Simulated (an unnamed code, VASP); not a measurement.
# Cross-check of AlP between VASP and the unnamed code

One calculation is typed for both programs; each brings its own data sets and cutoff. How far apart do they land? The cell is taken from a series of VASP runs on this material, whose earlier steps may have relaxed, scaled or displaced it; both programs get it as it stands.

Main program and level: unnamed code; plane waves, with VASP 6.6.1 beside it; relaxation of cell and atoms at LDA and relaxation of cell and atoms at PBE.

**1. Set-up**

It takes space group F-43m (No. 216, cubic). Conventional cell: a = 5.435 Å, b = 5.435 Å, c = 5.435 Å, α = 90.00°, β = 90.00°, γ = 90.00°. Nearest to P lie 4 Al at 2.35 Å. Nearest to Al lie 4 P at 2.35 Å. Farther neighbours are not listed.

Structure file:

```
P Al
1.0
     0.00000    2.71756    2.71756
     2.71756    0.00000    2.71756
     2.71756    2.71756    0.00000
P Al
1 1
Direct
  0.25000 0.25000 0.25000
  0.00000 0.00000 0.00000
```

**2. VASP: relaxation of cell and atoms, LDA**

The relaxed volume is the usual yardstick between codes: its relative difference is about their pressure difference at one cell divided by the bulk modulus.

Lines of VASP's logs that name or quote its potential files are left out.

The input, INCAR:

```
SYSTEM = AlP
PREC = Accurate
ENCUT = 450
EDIFF = 1E-06
NELM = 100
ISMEAR = 0
SIGMA = 0.03
LREAL = .FALSE.
ALGO = Normal
GGA = CA
NBANDS = 10
LORBIT = 11
LWAVE = .FALSE.
LCHARG = .FALSE.
KPAR = 8
IBRION = 2
NSW = 50
ISIF = 3
EDIFFG = -0.006
```

The input, POSCAR:

```
AlP
1.0
    0.0000000000      2.7175615063      2.7175615063
    2.7175615063      0.0000000000      2.7175615063
    2.7175615063      2.7175615063      0.0000000000
P Al
1 1
Direct
    0.2500000000      0.2500000000      0.2500000000
    0.0000000000      0.0000000000      0.0000000000
```

The input, KPOINTS:

```
Automatic mesh
0
Gamma
8 8 8
0 0 0
```

PAW data sets: P and Al (LDA family, release 64).

Launch:

```sh
$ mpirun -np 8 vasp_std
```

Numbers of over 12 decimals in the logs are rounded to 6 here.

Output:

```text
[banner, memory and clock lines left out]
running    8 mpi-ranks, on    1 nodes
 distrk:  each k-point on    1 cores,    8 groups
 distr:  one band on    1 cores,    1 groups

 POSCAR found type information on POSCAR P Al
 POSCAR found :  2 types and       2 ions
|                                                                             |
|           W    W    AA    RRRRR   N    N  II  N    N   GGGG   !!!           |
|           W    W   A  A   R    R  NN   N  II  NN   N  G    G  !!!           |
|           W    W  A    A  R    R  N N  N  II  N N  N  G       !!!           |
|           W WW W  AAAAAA  RRRRR   N  N N  II  N  N N  G  GGG   !            |
|           WW  WW  A    A  R   R   N   NN  II  N   NN  G    G                |
|           W    W  A    A  R    R  N    N  II  N    N   GGGG   !!!           |
|                                                                             |
|     For optimal performance we recommend to set                             |
|       NCORE = 2 up to number-of-cores-per-socket                            |
|     NCORE specifies how many cores store one orbital (NPAR=cpu/NCORE).      |
|     This setting can greatly improve the performance of VASP for DFT.       |
|     The default, NCORE=1 might be grossly inefficient on modern             |
|     multi-core architectures or massively parallel machines. Do your        |
|     Unfortunately you need to use the default for GW and RPA                |
|     calculations (for HF NCORE is supported but not extensively tested      |
|     yet).                                                                   |
|                                                                             |

 LDA part: xc-table for (Slater(with rela. corr.)+CA(PZ))
 , standard interpolation
 POSCAR, INCAR and KPOINTS ok, starting setup
 FFT: planning ... GRIDC
 FFT: planning ... GRID_SOFT
 FFT: planning ... GRID
 WAVECAR not read
 entering main loop
       N       E                     dE             d eps       ncg     rms          rms(c)
DAV:   1     0.935886833099E+01    0.93589E+01   -0.29063E+03   588   0.541E+02
DAV:   2    -0.110669957119E+02   -0.20426E+02   -0.19728E+02   804   0.883E+01
DAV:   3    -0.118436919301E+02   -0.77670E+00   -0.77561E+00   736   0.173E+01
DAV:   4    -0.118494459062E+02   -0.57540E-02   -0.57533E-02   748   0.180E+00
DAV:   5    -0.118494963971E+02   -0.50491E-04   -0.50490E-04   698   0.147E-01    0.470E+00
DAV:   6    -0.114832046981E+02    0.36629E+00   -0.73019E-01   644   0.337E+00    0.293E+00
DAV:   7    -0.114174389025E+02    0.65766E-01   -0.23288E-01   728   0.204E+00    0.146E+00
DAV:   8    -0.114123686258E+02    0.50703E-02   -0.17803E-02   626   0.660E-01    0.187E-01
DAV:   9    -0.114122070148E+02    0.16161E-03   -0.11867E-03   632   0.185E-01    0.574E-02
DAV:  10    -0.114122205140E+02   -0.13499E-04   -0.41905E-05   680   0.365E-02    0.171E-02
DAV:  11    -0.114122225311E+02   -0.20171E-05   -0.45096E-06   668   0.122E-02    0.130E-02
DAV:  12    -0.114122222984E+02    0.23270E-06   -0.14452E-06   342   0.528E-03
   1 F= -.11412222E+02 E0= -.11412222E+02  d E =-.114122E+02
 curvature:   0.00 expect dE= 0.000E+00 dE for cont linesearch  0.000E+00
 trial: gam= 0.00000 g(F)=  0.154E-48 g(S)=  0.233E-06 ort = 0.000E+00 (trialstep = 0.100E+01)
 search vector abs. value=  0.233E-06
 reached required accuracy - stopping structural energy minimisation
```

OUTCAR, selected parts (step 2):

```text
ion  position               nearest neighbor table
   1  0.250  0.250  0.250-   2 2.35   2 2.35   2 2.35   2 2.35
   2  0.000  0.000  0.000-   1 2.35   1 2.35   1 2.35   1 2.35

  LATTYP: Found a face centered cubic cell.
 ALAT       =     5.4351230126

 Subroutine GETGRP returns: Found 24 space group operations
 (whereof 24 operations were pure point group operations)

The static configuration has the point symmetry T_d .

 Found     29 irreducible k-points:

   k-points           NKPTS =     29   k-points in BZ     NKDIM =     29   number of bands    NBANDS=     10

   dimension x,y,z NGX =    28 NGY =   28 NGZ =   28
   dimension x,y,z NGXF=    56 NGYF=   56 NGZF=   56

   ENCUT  =  450.0 eV  33.07 Ry    5.75 a.u.   6.65  6.65  6.65*2*pi/ulx,y,z

   NELECT =       8.0000    total number of electrons

 k-points in reciprocal lattice and weights: Automatic mesh
   0.00000000  0.00000000  0.00000000       0.002
   0.12500000  0.00000000  0.00000000       0.016
   0.25000000  0.00000000  0.00000000       0.016
   0.37500000  0.00000000  0.00000000       0.016
   0.50000000  0.00000000  0.00000000       0.008
   0.12500000  0.12500000  0.00000000       0.012
   0.25000000  0.12500000  0.00000000       0.047
   0.37500000  0.12500000  0.00000000       0.047
   0.50000000  0.12500000  0.00000000       0.047
[...]
-0.37500000  0.50000000  0.12500000       0.023
  -0.25000000  0.50000000  0.25000000       0.012

 average (electrostatic) potential at core
       1 -83.6262       2 -73.1287

 E-fermi :   4.7555

 k-point     1 :       0.0000    0.0000    0.0000
  band No.  band energies     occupation
      1      -7.0071      2.00000
      2       4.5773      2.00000
      3       4.5773      2.00000
      4       4.5773      2.00000
      5       7.8129      0.00000
      6       9.0685      0.00000
      7       9.0685      0.00000
      8       9.0685      0.00000
      9      13.4055      0.00000
    ...

 k-point     2 :       0.1250    0.0000    0.0000
  band No.  band energies     occupation
      1      -6.8310      2.00000
      2       3.3260      2.00000
      3       4.4253      2.00000
      4       4.4253      2.00000
      5       8.2188      0.00000
      6       9.3564      0.00000
      7       9.3564      0.00000
      8       9.6069      0.00000
      9      12.8885      0.00000
    ...

 k-point     3 :       0.2500    0.0000    0.0000
  band No.  band energies     occupation
      1      -6.3341      2.00000
      2       1.3425      2.00000
      3       4.1255      2.00000
      4       4.1255      2.00000
      5       7.8162      0.00000
      6       9.6604      0.00000
      7       9.6604      0.00000
      8      11.4466      0.00000
      9      12.8565      0.00000
    ...

  Total       -0.0017946     -0.0017946     -0.0017946     -0.0000000     -0.0000000      0.0000000
  in kB       -0.0716310     -0.0716310     -0.0716310     -0.0000000     -0.0000000      0.0000000
  external PRESSURE =      -0.0716310 kB  Pullay stress =       0.0000000 kB

  energy-cutoff  :      450.00
  volume of cell :       40.14
      direct lattice vectors                 reciprocal lattice vectors
     0.000000000  2.717561506  2.717561506    -0.183988476  0.183988476  0.183988476
     2.717561506  0.000000000  2.717561506     0.183988476 -0.183988476  0.183988476
     2.717561506  2.717561506  0.000000000     0.183988476  0.183988476 -0.183988476

 POSITION                                       TOTAL-FORCE (eV/Angst)
 -----------------------------------------------------------------------------------
      1.35878      1.35878      1.35878        -0.000000     -0.000000     -0.000000
      0.00000      0.00000      0.00000         0.000000      0.000000      0.000000
 -----------------------------------------------------------------------------------
    total drift:                               -0.000000     -0.000000     -0.000000

  FREE ENERGIE OF THE ION-ELECTRON SYSTEM (eV)
  ---------------------------------------------------
  free  energy   TOTEN  =       -11.4122222984 eV

  energy  without entropy=      -11.4122222984  energy(sigma->0) =      -11.41222230

 reached required accuracy - stopping structural energy minimisation

 total charge
# of ion       s       p       d       tot
------------------------------------------
    1        1.015   1.603   0.000   2.617
    2        0.404   0.399   0.000   0.803
--------------------------------------------------
tot          1.419   2.001   0.000   3.420

[... 3 further parts left out ...]
```

**3. The unnamed code: relaxation of cell and atoms, LDA**

The unnamed code runs on its default PAW (the set named soft_2) files.

The same cell, functional (in two slightly different forms), mesh and smearing now go to the unnamed code, which takes its cutoff from its data sets.

The input, input.yaml:

```yaml
crystal:
  lattice:
    - [0.0, 2.7175615063, 2.7175615063]
    - [2.7175615063, 0.0, 2.7175615063]
    - [2.7175615063, 2.7175615063, 0.0]
  atoms:
    - { symbol: P, position: [0.25, 0.25, 0.25] }
    - { symbol: Al, position: [0.0, 0.0, 0.0] }
hamiltonian:
  xc: lda
  pseudopotentials: { kind: paw }
kpoints:
  mp_grid: { grid: [8, 8, 8] }
scf:
  occupations: { method: gaussian, width: 0.03 }
relax:
  f_tol: 0.01
  max_steps: 60
  cell: { stress_tol: 0.05 }
output:
  forces: true
  stress: true
```

Launch:

```sh
$ dft run input.yaml --threads 4 --pin off --max-ram 9216MiB --backend cpu --events-out ev --progress --plain --runs-dir out
```

Output:

```text
Engine: dft, aarch64-unknown-linux-gnu
Pseudopotentials: kind: paw
Pseudopotential: P, paw, valence charge 5, recommended cutoff 420 eV (normal), P.paw
Pseudopotential: Al, paw, valence charge 3, recommended cutoff 420 eV (normal), Al.paw
Functional definition: SPW92
  exchange = slater_x
  correlation = pw_c
Crystal: 2 atoms, lattice volume = 40.139 Å³
Basis set: ecut = 420 eV, 749 PW (Γ)
Bands: 8, of which v1, the nominal top of the filled ones, is band 4 counted from 1 (3 counted from 0)
Symmetry: 24 space group operations
Space group: F-43m (ITA 216), of the structure as read, at distance tolerance 3.4e-5 Å
k-points: 29 of 512 (time reversal used)
Non-local potential: P, projectors of the file, l = 0: 2, l = 1: 2, l = 2: 2
Non-local potential: Al, projectors of the file, l = 0: 2, l = 1: 2, l = 2: 1
PAW form: soft (Blöchl's): semilocal exchange-correlation on the pseudo side does not see the compensation charge
PAW frozen core: P, regenerated for the run's functional, and the local potential with it (the file was generated under x = pbe(κ = 0.804, μ = 0.219515), c = pbe(β = 0.066725))
PAW frozen core: Al, regenerated for the run's functional, and the local potential with it (the file was generated under x = pbe(κ = 0.804, μ = 0.219515), c = pbe(β = 0.066725))
PAW one-centre angular grid: P, 110 points (default); XC on 64 Gauss nodes
PAW one-centre angular grid: Al, 110 points (default); XC on 64 Gauss nodes
Initial density: superposition of atomic densities (neutral atoms: chi_scale 0, normalization atom), corrected by the library's trained network
Initial wavefunctions: pseudopotential atomic-orbital guess
Functional: x = slater, c = lda
SCF iter   1: F=—  HF=-1240.043631 eV  |F-HF|=—  |Δ(HF+E_count)|=         —  Δρ=4.29e-3  dr2=7.32e-3  ethr=1.77e-3  ⟨swp⟩=6.4  Hψ=2248  notcnv=0
preconditioner: auto → none  [insulator: Δε(μ)=1.385 eV  Ē_g=9.932 eV  σ=0.030 eV  W_gap=1.00  n_scr=8 (ndim 8)  ℏωp=16.6 eV  f_vac=0.000  D(μ)=0.00/eV (n_scr^D=0)  ε∞_Penn≈3.8]
SCF iter   2: F=—  HF=-1240.041527 eV  |F-HF|=—  |Δ(HF+E_count)|=   2.10e-3  Δρ=1.93e-3  dr2=8.99e-4  ethr=9.15e-5  ⟨swp⟩=2.5  Hψ=638  notcnv=0
SCF iter   3: F=—  HF=-1240.041341 eV  |F-HF|=—  |Δ(HF+E_count)|=   1.85e-4  Δρ=4.82e-4  dr2=7.97e-5  ethr=1.12e-5  ⟨swp⟩=1.8  Hψ=294  notcnv=0
SCF iter   4: F=—  HF=-1240.041330 eV  |F-HF|=—  |Δ(HF+E_count)|=   1.18e-5  Δρ=3.23e-5  dr2=3.59e-7  ethr=9.96e-7  ⟨swp⟩=2.0  Hψ=324  notcnv=0
iter 5 did not close the SCF: its close was put off for the readings that it lacked (scf_convergence_deferred on its scf_iter line)
SCF iter   5: F=-1240.041329 eV  HF=-1240.041329 eV  |F-HF|=7.74e-9  |Δ(HF+E_count)|=   9.46e-8  Δρ=6.97e-6  dr2=1.58e-8  ethr=4.49e-9  ⟨swp⟩=2.1  Hψ=368  notcnv=0
SCF iter   6: F=-1240.041329 eV  HF=-1240.041329 eV  |F-HF|=1.30e-10  |Δ(HF+E_count)|=   4.80e-9  Δρ=6.15e-7  dr2=2.44e-10  ethr=1.97e-10  ⟨swp⟩=2.6  Hψ=824  notcnv=0
SCF 1 converged in 6 iterations: F = -1240.041329 eV  dr2 = 2.44e-10
  greatest PAW one-centre occupation: 0.777 electrons in one spin orbital (limit 2), on the P atom at site 0 (counted from 0), in its partial waves of l = 0
relax step   1: F+E_penalty+E_count = -1240.04132942 eV  Δ(F+E_penalty+E_count) = +0.000e0 eV  max|allowed force component| = 1.850e-16 eV/Å  Δτ_max = 0.0000 Å  P = -0.059 GPa  Ω = 40.139 Å³  (6 SCF iters, dr2 threshold 1.00e-7 eV, accepted)
[...]
relax step   2: F+E_penalty+E_count = -1240.04133961 eV  Δ(F+E_penalty+E_count) = -1.020e-5 eV  max|allowed force component| = 4.857e-17 eV/Å  Δτ_max = 0.0000 Å  P = -0.016 GPa  Ω = 40.120 Å³  energy of the carried Pulay correction = +5.714e-6 eV  (3 SCF iters, dr2 threshold 8.69e-9 eV, accepted)
[...]
relax step   3: F+E_penalty+E_count = -1240.04133962 eV  Δ(F+E_penalty+E_count) = -4.427e-10 eV  max|allowed force component| = 5.320e-17 eV/Å  Δτ_max = 0.0000 Å  P = -0.016 GPa  Ω = 40.120 Å³  stress off target by 1.58e-2 GPa  SCF on the basis re-selected at this cell (its energy is not comparable with the rows above)  (4 SCF iters)
basis re-selected at this cell: Δ(F+E_penalty+E_count) = -4.427e-10 eV, ΔP = -0.000 GPa vs the last step (what re-selecting the basis moved, of the pressure what is left beyond the Pulay correction that the steps carried, after the strain that the cell walked since its last selection, with what the two solves' SCF thresholds leave and, on support functions, any second-order correction that the steps lacked; it is no  [...]
SCF converged after 4 iterations
Free energy (F): -1240.041340 eV
Harris-Foulkes:  -1240.041340 eV  (|F-HF|=1.14e-12)
Internal energy: -1240.041340 eV  (E = F + TS)
E sigma→0 (E₀):  -1240.041340 eV
Fermi energy:    5.712770 eV
--- Per-component energies (eV) ---
  E_band       = 4.068346
  E_kinetic    = 94.517939
  E_local      = -83.077708  (includes V_loc(G=0)·N_el)
  E_nonlocal   = 46.742333
  E_hartree    = 24.526925
  E_xc         = -100.917104
  E_vxc        = -90.669556  (∫ρ·V_xc dr)
  E_paw        = -983.600471  (= ΣΔE_a)
  E_vpaw       = -12.498512  (= ΣTr[D̂ρ^β])
  E_aug_tail   = -0.000001  (compensation charges beyond the density's cutoff)
  E_ewald      = -238.406321
  E_core_change = 0.173068  (= ΣΔE_core)
  E_smearing   = -0.000000  (= −TS)
  E_closure    = -0.000000  (closes the sum)
  Σ components = -1240.041340   (vs F -1240.041340, Δ=0.00e0)
--- Forces (eV/Å), atoms counted from 1 ---
  atom   1  P     -0.00000000     0.00000000     0.00000000
  atom   2  Al     0.00000000    -0.00000000    -0.00000000
  max |Σ_I F_I| component: 3.47e-17 eV/Å
--- Stress (GPa, compression-positive) ---
       -0.015843       0.000000      -0.000000
        0.000000      -0.015843       0.000000
       -0.000000       0.000000      -0.015843
  P = ⅓ Tr σ = -0.0158 GPa (-0.158 kbar)
--- Relaxed structure (2 steps of the walk, 2 accepted, 1 SCFs on fresh bases) ---
  F+E_penalty+E_count = -1240.04133962 eV   max|allowed force component| = 5.320e-17 eV/Å   (the final SCF, on the basis selected at the relaxed cell)
  cell:  # Å, volume = 40.1199 Å³
    - [0, 2.717127, 2.717127]
    - [2.717127, 0, 2.717127]
    - [2.717127, 2.717127, 0]
  atoms:
    - { symbol: P, position: [0.250000, 0.250000, 0.250000] }
    - { symbol: Al, position: [0, 0, 0] }
```

Wall time 1.1 s (4 threads of Arm Neoverse V1, shared host); peak memory 0.29 GiB; 3.4 s of CPU time.

**4. Side by side**

Known differences besides the potentials themselves: the two LDA forms differ slightly; both relaxations stop at a tolerance, which leaves soft axes loose, and VASP keeps its plane-wave basis; the cutoff is 420 eV in the unnamed code and 450 eV in VASP; VASP's log shows a relativistic correction to its local exchange, the unnamed code's none; the unnamed code adds a Pulay correction to the stress that steers its cell, VASP none. Total energies have different zeros and are not compared.

Compared:

| quantity | unnamed code | VASP | difference |
| --- | --- | --- | --- |
| volume (Å³) | 40.12 | 40.14 | -0.05 % |
| edge a after relaxation, in the typed setting (Å) | 3.843 | 3.843 | -0.02 % |

The walks stopped with -0.02 GPa left in the unnamed code and -0.01 GPa in VASP; each walk ends within a tolerance, so the volume difference is uncertain by about these residues over the bulk modulus, most in soft cells.

(Continued in part 2 of 2.)

[Lines on the potential files, build, host, timing and source positions are cut from VASP's logs without a mark.]

[Logs are printed without paths, hosts, clocks, repeated set-up lines and the standing remarks that a program may print on its own settings, such as how far it seeks lower states.]

[Hosts, paths, dates, database ids (printed as entryN), source tags and the programs' standing remarks are cut or masked in the printed files.]
